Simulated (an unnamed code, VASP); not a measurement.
## Cross-check of LaC2 between VASP and the unnamed code

Aim: how closely do two programs agree when they are given the same cell, functional and k mesh? The cell is a member of a volume series, scaled by 0.98 from a relaxed one, so a pressure remains.

Method: plane waves, with VASP 6.6.1 beside it; single point at r2SCAN with rVV10, in the unnamed code.

### Step 1. Starting point

It takes space group I4/mmm (No. 139, tetragonal). The conventional cell has a = 3.906 Å, b = 3.906 Å, c = 6.524 Å, α = 90.00°, β = 90.00°, γ = 90.00°. Nearest to La lie 10 C at 2.62 to 2.84 Å. C has 1 C at 1.28 Å and 5 La at 2.62 to 2.84 Å nearest. Farther neighbours are not listed.

Coordinates:

```cif
data_structure
_symmetry_space_group_name_H-M 'I4/mmm'
_symmetry_Int_Tables_number 139
_cell_length_a 3.9059
_cell_length_b 3.9059
_cell_length_c 6.5244
_cell_angle_alpha 90.000
_cell_angle_beta 90.000
_cell_angle_gamma 90.000
_cell_volume 99.54
loop_
_atom_site_label
_atom_site_type_symbol
_atom_site_symmetry_multiplicity
_atom_site_Wyckoff_symbol
_atom_site_fract_x
_atom_site_fract_y
_atom_site_fract_z
_atom_site_occupancy
La1 La 2 a 0.00000 0.00000 0.00000 1
C1 C 4 e 0.00000 0.00000 0.40173 1
```

### Step 2. The unnamed code: single point, r2SCAN with rVV10

The unnamed code runs on its default PAW (the set named soft_2) files.

With cell and atoms fixed, the geometry can't cause a difference; cores, projectors, grids and the points listed under the comparison can.

Input file input.yaml:

```yaml
crystal:
  lattice:
    - [-1.9529463287, 1.9529463287, 3.2622007676]
    - [1.9529463287, -1.9529463287, 3.2622007676]
    - [1.9529463287, 1.9529463287, -3.2622007676]
  atoms:
    - { symbol: La, position: [0.0, 0.0, 0.0] }
    - { symbol: C, position: [0.4017310197, 0.4017310197, 0.0] }
    - { symbol: C, position: [0.5982689803, 0.5982689803, 0.0] }
hamiltonian:
  xc: r2scan
  pseudopotentials: { kind: paw }
  dispersion: rvv10
kpoints:
  mp_grid: { grid: [7, 7, 7] }
scf:
  occupations: { method: gaussian, width: 0.05 }
  n_extra_bands: 4
output:
  forces: true
  stress: true
  eigenvalues: true
  write_density: true
  write_potential: true
  elf: true
  volumetric_format: npy
```

Command:

```sh
$ dft run input.yaml --threads 2 --pin off --max-ram 4608MiB --backend cpu --events-out ev --progress --plain --runs-dir out
```

Numbers of over 12 decimals in the logs are rounded to 6 here.

The program printed:

```text
scf.n_extra_bands = 4 over 10 filled bands (N_el = 19.0): the run solves 14 bands
Engine: dft, aarch64-unknown-linux-gnu
Pseudopotentials: kind: paw
Pseudopotential: La, paw, valence charge 11, recommended cutoff 500 eV (meta_gga), La.paw
Pseudopotential: C, paw, valence charge 4, recommended cutoff 500 eV (meta_gga), C.paw
Functional definition: r2SCAN+rVV10
  parameter k0 = 0.174
  parameter k1 = 0.065
  parameter a1 = 4.9479
  exchange = r2scan_x(k0 = k0, k1 = k1, a1 = a1)
  correlation = r2scan_c + rvv10(11.95, 0.0093)
Crystal: 3 atoms, lattice volume = 49.768 Å³
Basis set: ecut = 500 eV, 1251 PW (Γ), exchange–correlation on 144×144×144 points (64 copies of the dense FFT grid, shifted against one another)
Bands: 14, of which v1, the nominal top of the filled ones, is band 10 counted from 1 (9 counted from 0)
Symmetry: 16 space group operations
Space group: I4/mmm (ITA 139), of the structure as read, at distance tolerance 3.7e-5 Å
k-points: 40 of 343
Non-local potential: La, projectors of the file, l = 0: 3, l = 1: 2, l = 2: 2, l = 3: 3
Non-local potential: C, projectors of the file, l = 0: 2, l = 1: 2, l = 2: 1
PAW form: soft (Blöchl's): semilocal exchange-correlation on the pseudo side does not see the compensation charge
rVV10 density: all electrons in the spheres
PAW frozen core: La, regenerated for the run's functional (the file was generated under x = pbe(κ = 0.804, μ = 0.219515), c = pbe(β = 0.066725))
PAW frozen core: C, regenerated for the run's functional (the file was generated under x = pbe(κ = 0.804, μ = 0.219515), c = pbe(β = 0.066725))
PAW one-centre angular grid: La, 974 points (default); XC on 160 Gauss nodes
PAW one-centre angular grid: C, 302 points (default); XC on 239 of its mesh's 2573 points in the sphere
Initial density: superposition of atomic densities (neutral atoms: chi_scale 0, normalization atom), corrected by the library's trained network
Initial wavefunctions: pseudopotential atomic-orbital guess
Functional: x = r2scan, c = r2scan + rvv10(b = 11.95, C = 0.0093); τ floored in thin density (d = 2e-4 eV/Å³)
SCF iter   1: F=—  HF=-6766.473472 eV  |F-HF|=—  |Δ(HF+E_count)|=         —  Δρ=8.70e-3  dr2=5.59e-2  dr2_τ=3.23e-1  ethr=1.77e-3  ⟨swp⟩=4.3  Hψ=2787  notcnv=0
preconditioner: auto → Kerker (q_TF=auto, 2.324 Å⁻¹)  [metal: Δε(μ)=0.037 eV  Ē_g=12.470 eV  σ=0.050 eV  W_gap=0.38  n_scr=14 (ndim 8)  ℏωp=21.7 eV  f_vac=0.000  D(μ)=1.01/eV (n_scr^D=8)]
SCF iter   2: F=—  HF=-6766.509356 eV  |F-HF|=—  |Δ(HF+E_count)|=   3.59e-2  Δρ=5.06e-3  dr2=1.68e-2  dr2_τ=4.77e-4  ethr=2.94e-4  ⟨swp⟩=2.5  Hψ=1356  notcnv=0  defer=16
SCF iter   3: F=—  HF=-6766.503601 eV  |F-HF|=—  |Δ(HF+E_count)|=   5.76e-3  Δρ=9.96e-4  dr2=3.29e-4  dr2_τ=2.85e-5  ethr=8.85e-5  ⟨swp⟩=3.1  Hψ=1190  notcnv=0  defer=16
SCF iter   4: F=—  HF=-6766.503739 eV  |F-HF|=—  |Δ(HF+E_count)|=   1.39e-4  Δρ=2.94e-4  dr2=5.90e-5  dr2_τ=2.74e-6  ethr=1.73e-6  ⟨swp⟩=2.1  Hψ=1092  notcnv=0  defer=16
SCF iter   5: F=—  HF=-6766.503749 eV  |F-HF|=—  |Δ(HF+E_count)|=   9.53e-6  Δρ=6.81e-5  dr2=1.68e-6  dr2_τ=1.02e-7  ethr=3.10e-7  ⟨swp⟩=2.0  Hψ=860  notcnv=0  defer=16
SCF iter   6: F=-6766.503750 eV  HF=-6766.503750 eV  |F-HF|=3.50e-8  |Δ(HF+E_count)|=   1.35e-6  Δρ=1.29e-5  dr2=6.61e-8  dr2_τ=4.54e-9  ethr=5.26e-10  ⟨swp⟩=10.5  Hψ=4602  notcnv=0
SCF 1 converged in 6 iterations: F = -6766.503750 eV  dr2 = 6.61e-8
  greatest PAW one-centre occupation: 0.967 electrons in one spin orbital (limit 2), on the La atom at site 0 (counted from 0), in its partial waves of l = 0
SCF converged after 6 iterations
Free energy (F): -6766.503750 eV
Harris-Foulkes:  -6766.503750 eV  (|F-HF|=3.50e-8)
Internal energy: -6766.501991 eV  (E = F + TS)
E sigma→0 (E₀):  -6766.502871 eV
Entropy (-TS):   -0.001759 eV (-0.586 meV/atom)
Fermi energy:    10.808714 eV
--- Per-component energies (eV) ---
  E_band       = -32.294545
  E_kinetic    = 366.721103
  E_local      = -499.399262  (includes V_loc(G=0)·N_el)
  E_nonlocal   = 149.495490
  E_hartree    = 150.640040
  E_xc         = -223.860818
  E_vxc        = -289.722441  (∫ρ·V_xc dr)
  E_paw        = -5638.917981  (= ΣΔE_a)
  E_vpaw       = -75.642265  (= ΣTr[D̂ρ^β])
  E_aug_tail   = 0.000006  (compensation charges beyond the density's cutoff)
  E_vtau       = 14.971906  (kinetic-family band-sum trace: ∫τ·v_τ [+ j·A + Jᵃ·Aᵃ] dr)
  E_ewald      = -1071.199534
  E_core_change = 0.018965  (= ΣΔE_core)
  E_smearing   = -0.001759  (= −TS)
  E_closure    = 0.000000  (closes the sum)
  Σ components = -6766.503750   (vs F -6766.503750, Δ=0.00e0)
--- Forces (eV/Å), atoms counted from 1 ---
  atom   1  La    -0.00000000     0.00000000    -0.00000000
  atom   2  C      0.00000000     0.00000000    -0.28557306
  atom   3  C      0.00000000     0.00000000     0.28557306
  max |Σ_I F_I| component: 5.55e-17 eV/Å
--- Stress (GPa, compression-positive) ---
        1.860358       0.000000       0.000000
        0.000000       1.860358       0.000000
        0.000000      -0.000000       4.059364
  P = ⅓ Tr σ = 2.5934 GPa (25.934 kbar)
--- Band table (eV; the first three rows and the last of 40) ---
  k-point 0: bands = [... 6 lower, 5.6271, 7.3266, 7.3266, 10.6991, 10.6991, 11.4855, 13.0709, 13.7741]
  k-point 1: bands = [... 6 lower, 5.6591, 6.5232, 7.2603, 10.0659, 11.5427, 12.2254, 13.3731, 13.6546]
  k-point 2: bands = [... 6 lower, 5.7326, 6.5285, 7.2980, 9.1067, 12.9367, 13.2263, 13.4893, 13.6547]
  k-point 39: bands = [... 6 lower, 6.7361, 6.8781, 7.7320, 10.6860, 13.3630, 13.4136, 13.6032, 13.6121]
```

Wall time 5.7 s (2 threads of Arm Neoverse V1, shared host); peak memory 0.57 GiB.

Reading the cycles: dr2 is the Hartree energy of the density residual (eV), the measure of convergence; HF is the Harris–Foulkes estimate of the energy, which meets the free energy F at convergence.

The run ends at a pressure of 2.59 GPa, with forces up to 0.29 eV/Å.

### Step 3. VASP: single point, r2SCAN with rVV10

The same cell, functional, mesh and smearing now go to VASP, with its own data sets and cutoff.

Lines of VASP's logs that name or quote its potential files are left out.

Input file INCAR:

```
SYSTEM = LaC2
PREC = Accurate
ENCUT = 520
EDIFF = 1E-06
NELM = 100
ISMEAR = 0
SIGMA = 0.05
LREAL = .FALSE.
ALGO = Normal
METAGGA = R2SCAN
LUSE_VDW = .TRUE.
IVDW_NL = 2
BPARAM = 11.95
CPARAM = 0.0093
LASPH = .TRUE.
NBANDS = 15
LORBIT = 11
LWAVE = .FALSE.
LCHARG = .FALSE.
KPAR = 2
ISIF = 2
```

Input file POSCAR:

```
LaC2
1.0
   -1.9529463287      1.9529463287      3.2622007676
    1.9529463287     -1.9529463287      3.2622007676
    1.9529463287      1.9529463287     -3.2622007676
La C
1 2
Direct
    0.0000000000      0.0000000000      0.0000000000
    0.4017310197      0.4017310197      0.0000000000
    0.5982689803      0.5982689803      0.0000000000
```

Input file KPOINTS:

```
Automatic mesh
0
Gamma
7 7 7
0 0 0
```

PAW data sets: La and C (PBE family, release 64).

Command:

```sh
$ mpirun -np 2 vasp_std
```

The program printed:

```text
[banner, memory and clock lines left out]
running    2 mpi-ranks, on    1 nodes
 distrk:  each k-point on    1 cores,    2 groups
 distr:  one band on    1 cores,    1 groups

 POSCAR found type information on POSCAR LaC
 POSCAR found :  2 types and       3 ions
|                                                                             |
|               ----> ADVICE to this user running VASP <----                  |
|                                                                             |
|     You have switched on vdW-DFT.                                           |
|     This routine was written and supplied by Jiri Klimes. We recommend      |
|     that you carefully read and cite the following publications:            |
|       J. Klimes, D.R. Bowler, A. Michelides                                 |
|          J. Phys.: Cond Matt. 22 022201 (2010)                              |
|       J. Klimes, D.R. Bowler, A. Michelides                                 |
|          Phys. Rev. B. 83, 195131 (2011)                                    |
|     and references therein.                                                 |
|                                                                             |

|                                                                             |
|               ----> ADVICE to this user running VASP <----                  |
|                                                                             |
|     You enforced a specific xc type in the INCAR file but a different       |
|     [... a line on the potential file left out ...]
|     I HOPE YOU KNOW WHAT YOU ARE DOING!                                     |
|                                                                             |

 LDA part: xc-table for (None), standard interpolation
 POSCAR, INCAR and KPOINTS ok, starting setup
 FFT: planning ... GRIDC
 FFT: planning ... GRID_SOFT
 FFT: planning ... GRID
 WAVECAR not read
 entering main loop
       N       E                     dE             d eps       ncg     rms          rms(c)
Total rVV10 correction in eV:      0.2717593    19.4986125
Total rVV10 correction in eV:      0.2717593    19.4986125
DAV:   1     0.137300590377E+03    0.13730E+03   -0.74584E+03  1208   0.177E+03
DAV:   2    -0.304917711483E+02   -0.16779E+03   -0.16180E+03  1705   0.271E+02
DAV:   3    -0.563767680552E+02   -0.25885E+02   -0.24919E+02  2036   0.130E+02
DAV:   4    -0.575103297258E+02   -0.11336E+01   -0.11312E+01  1921   0.280E+01
DAV:   5    -0.575720830461E+02   -0.61753E-01   -0.61740E-01  1883   0.556E+00    0.800E+00
Total rVV10 correction in eV:      0.2987730    19.4986126
Total rVV10 correction in eV:      0.2987730    19.4986126
DAV:   6    -0.503034446601E+02    0.72686E+01   -0.69958E+00  2026   0.190E+01    0.429E+00
Total rVV10 correction in eV:      0.3162667    19.4986126
Total rVV10 correction in eV:      0.3162667    19.4986126
DAV:   7    -0.502722758217E+02    0.31169E-01   -0.19937E+00  2048   0.963E+00    0.222E+00
Total rVV10 correction in eV:      0.3198897    19.4986143
Total rVV10 correction in eV:      0.3198897    19.4986143
DAV:   8    -0.503050981919E+02   -0.32822E-01   -0.51996E-01  2114   0.651E+00    0.834E-01
Total rVV10 correction in eV:      0.3253861    19.4986694
Total rVV10 correction in eV:      0.3253861    19.4986694
DAV:   9    -0.502821302900E+02    0.22968E-01   -0.10839E-01  2030   0.254E+00    0.230E-01
Total rVV10 correction in eV:      0.3262198    19.4987438
Total rVV10 correction in eV:      0.3262198    19.4987438
DAV:  10    -0.502822031751E+02   -0.72885E-04   -0.18619E-02  2120   0.119E+00    0.114E-01
Total rVV10 correction in eV:      0.3268550    19.4988144
Total rVV10 correction in eV:      0.3268550    19.4988144
DAV:  11    -0.502826834334E+02   -0.48026E-03   -0.64520E-04  1981   0.240E-01    0.662E-02
Total rVV10 correction in eV:      0.3268960    19.4988297
Total rVV10 correction in eV:      0.3268960    19.4988297
DAV:  12    -0.502826363958E+02    0.47038E-04   -0.50093E-04  2133   0.210E-01    0.220E-02
Total rVV10 correction in eV:      0.3270031    19.4988475
Total rVV10 correction in eV:      0.3270031    19.4988475
DAV:  13    -0.502826821012E+02   -0.45705E-04   -0.98534E-05  2167   0.763E-02    0.903E-03
Total rVV10 correction in eV:      0.3270429    19.4988562
Total rVV10 correction in eV:      0.3270429    19.4988562
DAV:  14    -0.502826975962E+02   -0.15495E-04   -0.23701E-05  1831   0.343E-02    0.415E-03
Total rVV10 correction in eV:      0.3270328    19.4988618
Total rVV10 correction in eV:      0.3270328    19.4988618
DAV:  15    -0.502838857709E+02   -0.11882E-02   -0.11835E-02  1753   0.936E-01    0.975E-02
Total rVV10 correction in eV:      0.3270198    19.4988549
Total rVV10 correction in eV:      0.3270198    19.4988549
DAV:  16    -0.502825754308E+02    0.13103E-02   -0.10577E-02  1828   0.982E-01    0.267E-02
Total rVV10 correction in eV:      0.3270182    19.4988537
Total rVV10 correction in eV:      0.3270182    19.4988537
DAV:  17    -0.502826885143E+02   -0.11308E-03   -0.10418E-03  1987   0.170E-01    0.664E-03
Total rVV10 correction in eV:      0.3270263    19.4988543
Total rVV10 correction in eV:      0.3270263    19.4988543
DAV:  18    -0.502826934752E+02   -0.49609E-05   -0.25165E-05  1751   0.375E-02    0.578E-03
Total rVV10 correction in eV:      0.3270197    19.4988529
Total rVV10 correction in eV:      0.3270197    19.4988529
DAV:  19    -0.502826909294E+02    0.25459E-05   -0.34425E-06  1943   0.129E-02    0.551E-03
Total rVV10 correction in eV:      0.3270172    19.4988521
Total rVV10 correction in eV:      0.3270172    19.4988521
DAV:  20    -0.502826892962E+02    0.16331E-05   -0.25427E-07   992   0.520E-03    0.595E-03
Total rVV10 correction in eV:      0.3270131    19.4988505
Total rVV10 correction in eV:      0.3270131    19.4988505
DAV:  21    -0.502826860732E+02    0.32231E-05   -0.10096E-06  1092   0.742E-03    0.655E-03
Total rVV10 correction in eV:      0.3270126    19.4988501
Total rVV10 correction in eV:      0.3270126    19.4988501
DAV:  22    -0.502826852933E+02    0.77992E-06   -0.15225E-07   887   0.632E-03
Total rVV10 correction in eV:      0.3270237    19.4988586
Total rVV10 correction in eV:      0.3270237    19.4988586
Total rVV10 correction in eV:      0.3270121    19.4988497
Total rVV10 correction in eV:      0.3270121    19.4988497
   1 F= -.50282685E+02 E0= -.50281799E+02  d E =-.177350E-02
```

Hardware: 2 MPI ranks of AMD EPYC 7R43 (Zen 3), shared host.

OUTCAR, selected parts (step 3):

```text
ion  position               nearest neighbor table
   1  0.000  0.000  0.000-   2 2.62   3 2.62   3 2.84   2 2.84   3 2.84   3 2.84   3 2.84   2 2.84
                             2 2.84   2 2.84
   2  0.402  0.402  0.000-   3 1.28   1 2.62   1 2.84   1 2.84   1 2.84   1 2.84
   3  0.598  0.598  0.000-   2 1.28   1 2.62   1 2.84   1 2.84   1 2.84   1 2.84

  LATTYP: Found a body centered tetragonal cell.
 ALAT       =     3.9058926574
 C/A-ratio  =     1.6703996007

 Subroutine GETGRP returns: Found 16 space group operations
 (whereof 16 operations were pure point group operations)

The static configuration has the point symmetry D_4h.

 Found     40 irreducible k-points:

   k-points           NKPTS =     40   k-points in BZ     NKDIM =     40   number of bands    NBANDS=     15

   dimension x,y,z NGX =    32 NGY =   32 NGZ =   32
   dimension x,y,z NGXF=    64 NGYF=   64 NGZF=   64

   ENCUT  =  520.0 eV  38.22 Ry    6.18 a.u.   7.95  7.95  7.95*2*pi/ulx,y,z

   NELECT =      19.0000    total number of electrons

 k-points in reciprocal lattice and weights: Automatic mesh
   0.00000000  0.00000000  0.00000000       0.003
   0.14285714 -0.00000000  0.00000000       0.023
   0.28571429  0.00000000  0.00000000       0.023
   0.42857143  0.00000000  0.00000000       0.023
   0.14285714  0.14285714  0.00000000       0.023
   0.28571429  0.14285714  0.00000000       0.047
   0.42857143  0.14285714  0.00000000       0.047
  -0.42857143  0.14285714  0.00000000       0.047
  -0.28571429  0.14285714  0.00000000       0.047
[...]
-0.42857143  0.42857143  0.42857143       0.012
  -0.42857143 -0.42857143  0.42857143       0.006

 average (electrostatic) potential at core
       1-101.9354       2 -48.9261       3 -48.9261

 E-fermi :   7.6515

 k-point     1 :       0.0000    0.0000    0.0000
  band No.  band energies     occupation
    ...
      7       2.4563      2.00000
      8       4.1517      2.00000
      9       4.1517      2.00000
     10       7.5400      1.99840
     11       7.5400      1.99840
     12       8.3258      0.00000
     13       9.9507      0.00000
     14      10.6632      0.00000
     15      10.7382      0.00000

 k-point     2 :       0.1429   -0.0000    0.0000
  band No.  band energies     occupation
    ...
      6       1.4736      2.00000
      7       3.1258      2.00000
      8       3.8142      2.00000
      9       3.8487      2.00000
     10       7.6402      1.25205
     11       7.8346      0.00000
     12       8.6469      0.00000
     13      10.1858      0.00000
     14      10.6514      0.00000
     15      10.6991      0.00000

 k-point     3 :       0.2857    0.0000    0.0000
  band No.  band energies     occupation
    ...
      5      -7.0442      2.00000
      6       0.8442      2.00000
      7       2.8768      2.00000
      8       3.1851      2.00000
      9       4.3112      2.00000
     10       8.0740      0.00000
     11       8.5839      0.00000
     12       9.4612      0.00000
     13      10.4893      0.00000
     14      10.6022      0.00000
    ...

  Total        0.5594380      0.5594380      1.4041554      0.0000000      0.0000000      0.0000000
  in kB       18.0098972     18.0098972     45.2037493      0.0000000      0.0000000      0.0000000
  external PRESSURE =      27.0745145 kB  Pullay stress =       0.0000000 kB

  energy-cutoff  :      520.00
  volume of cell :       49.77
      direct lattice vectors                 reciprocal lattice vectors
    -1.952946329  1.952946329  3.262200768     0.000000000  0.256023421  0.153270763
     1.952946329 -1.952946329  3.262200768     0.256023421  0.000000000  0.153270763
     1.952946329  1.952946329 -3.262200768     0.256023421  0.256023421  0.000000000

 POSITION                                       TOTAL-FORCE (eV/Angst)
 -----------------------------------------------------------------------------------
      0.00000      0.00000      0.00000        -0.000000     -0.000000      0.000000
      0.00000      0.00000      2.62105         0.000000      0.000000     -0.466473
      0.00000      0.00000      3.90335        -0.000000     -0.000000      0.466473
 -----------------------------------------------------------------------------------
    total drift:                               -0.000000      0.000000      0.000000

  FREE ENERGIE OF THE ION-ELECTRON SYSTEM (eV)
  ---------------------------------------------------
  free  energy   TOTEN  =       -50.2826852933 eV

  energy  without entropy=      -50.2809117954  energy(sigma->0) =      -50.28179854

 total charge
# of ion       s       p       d       f       tot
--------------------------------------------------
    1        1.988   5.712   0.635   0.155   8.490
    2        0.935   1.589   0.000   0.000   2.524
    3        0.935   1.589   0.000   0.000   2.524
--------------------------------------------------
tot          3.858   8.889   0.635   0.155  13.537

[... 3 further parts left out ...]
```

The run ends at a pressure of 2.71 GPa, with forces up to 0.47 eV/Å.

### Step 4. Side by side

Known differences besides the PAW data sets themselves: VASP keeps PBE cores, the unnamed code makes them for the functional; the cutoff is 500 eV in the unnamed code and 520 eV in VASP. Total energies have different zeros and are not compared.

Both answers:

```csv
quantity,unnamed code,VASP,difference
pressure (GPa),2.59,2.71,-0.11
```

Forces (eV/Å; atoms numbered as in POSCAR):

```csv
atom,"unnamed code x, y, z","VASP x, y, z"
La1,"0.000, 0.000, 0.000","0.000, 0.000, 0.000"
C2,"0.000, 0.000, -0.286","0.000, 0.000, -0.466"
C3,"0.000, 0.000, 0.286","0.000, 0.000, 0.466"
```

The forces differ by 85 meV/Å r.m.s., which is 38.8 % of the r.m.s. force of 0.22 eV/Å (both taken over all components). The unnamed code's pressure holds a Pulay correction of 0.04 GPa; VASP's holds none.

### Step 5. Looking for the cause

The difference is large enough to ask for its cause, so further runs change the set-up of one program at a time, as the table lists.

| run | r.m.s. force difference (% of the r.m.s. force) |
| --- | --- |
| as above | 39 |
| cores kept as stored, as VASP does | 44 |
| unnamed code's larger PAW set (cutoff 800 eV) | 42 |
| norm-conserving potentials (cutoff 1497 eV) | 56 |

Wall times of the further runs, in the table's order: the unnamed code 4.8 s, the unnamed code 11 s and the unnamed code 29 s, on 2 threads of Arm Neoverse V1, shared host.

(Continued in part 2 of 2.)

[Lines on the potential files, build, host, timing and source positions are cut from VASP's logs without a mark.]

[Logs are printed without paths, hosts, clocks, repeated set-up lines and the standing remarks that a program may print on its own settings, such as how far it seeks lower states.]

[Hosts, paths, dates, database ids (printed as entryN), source tags and the programs' standing remarks are cut or masked in the printed files.]
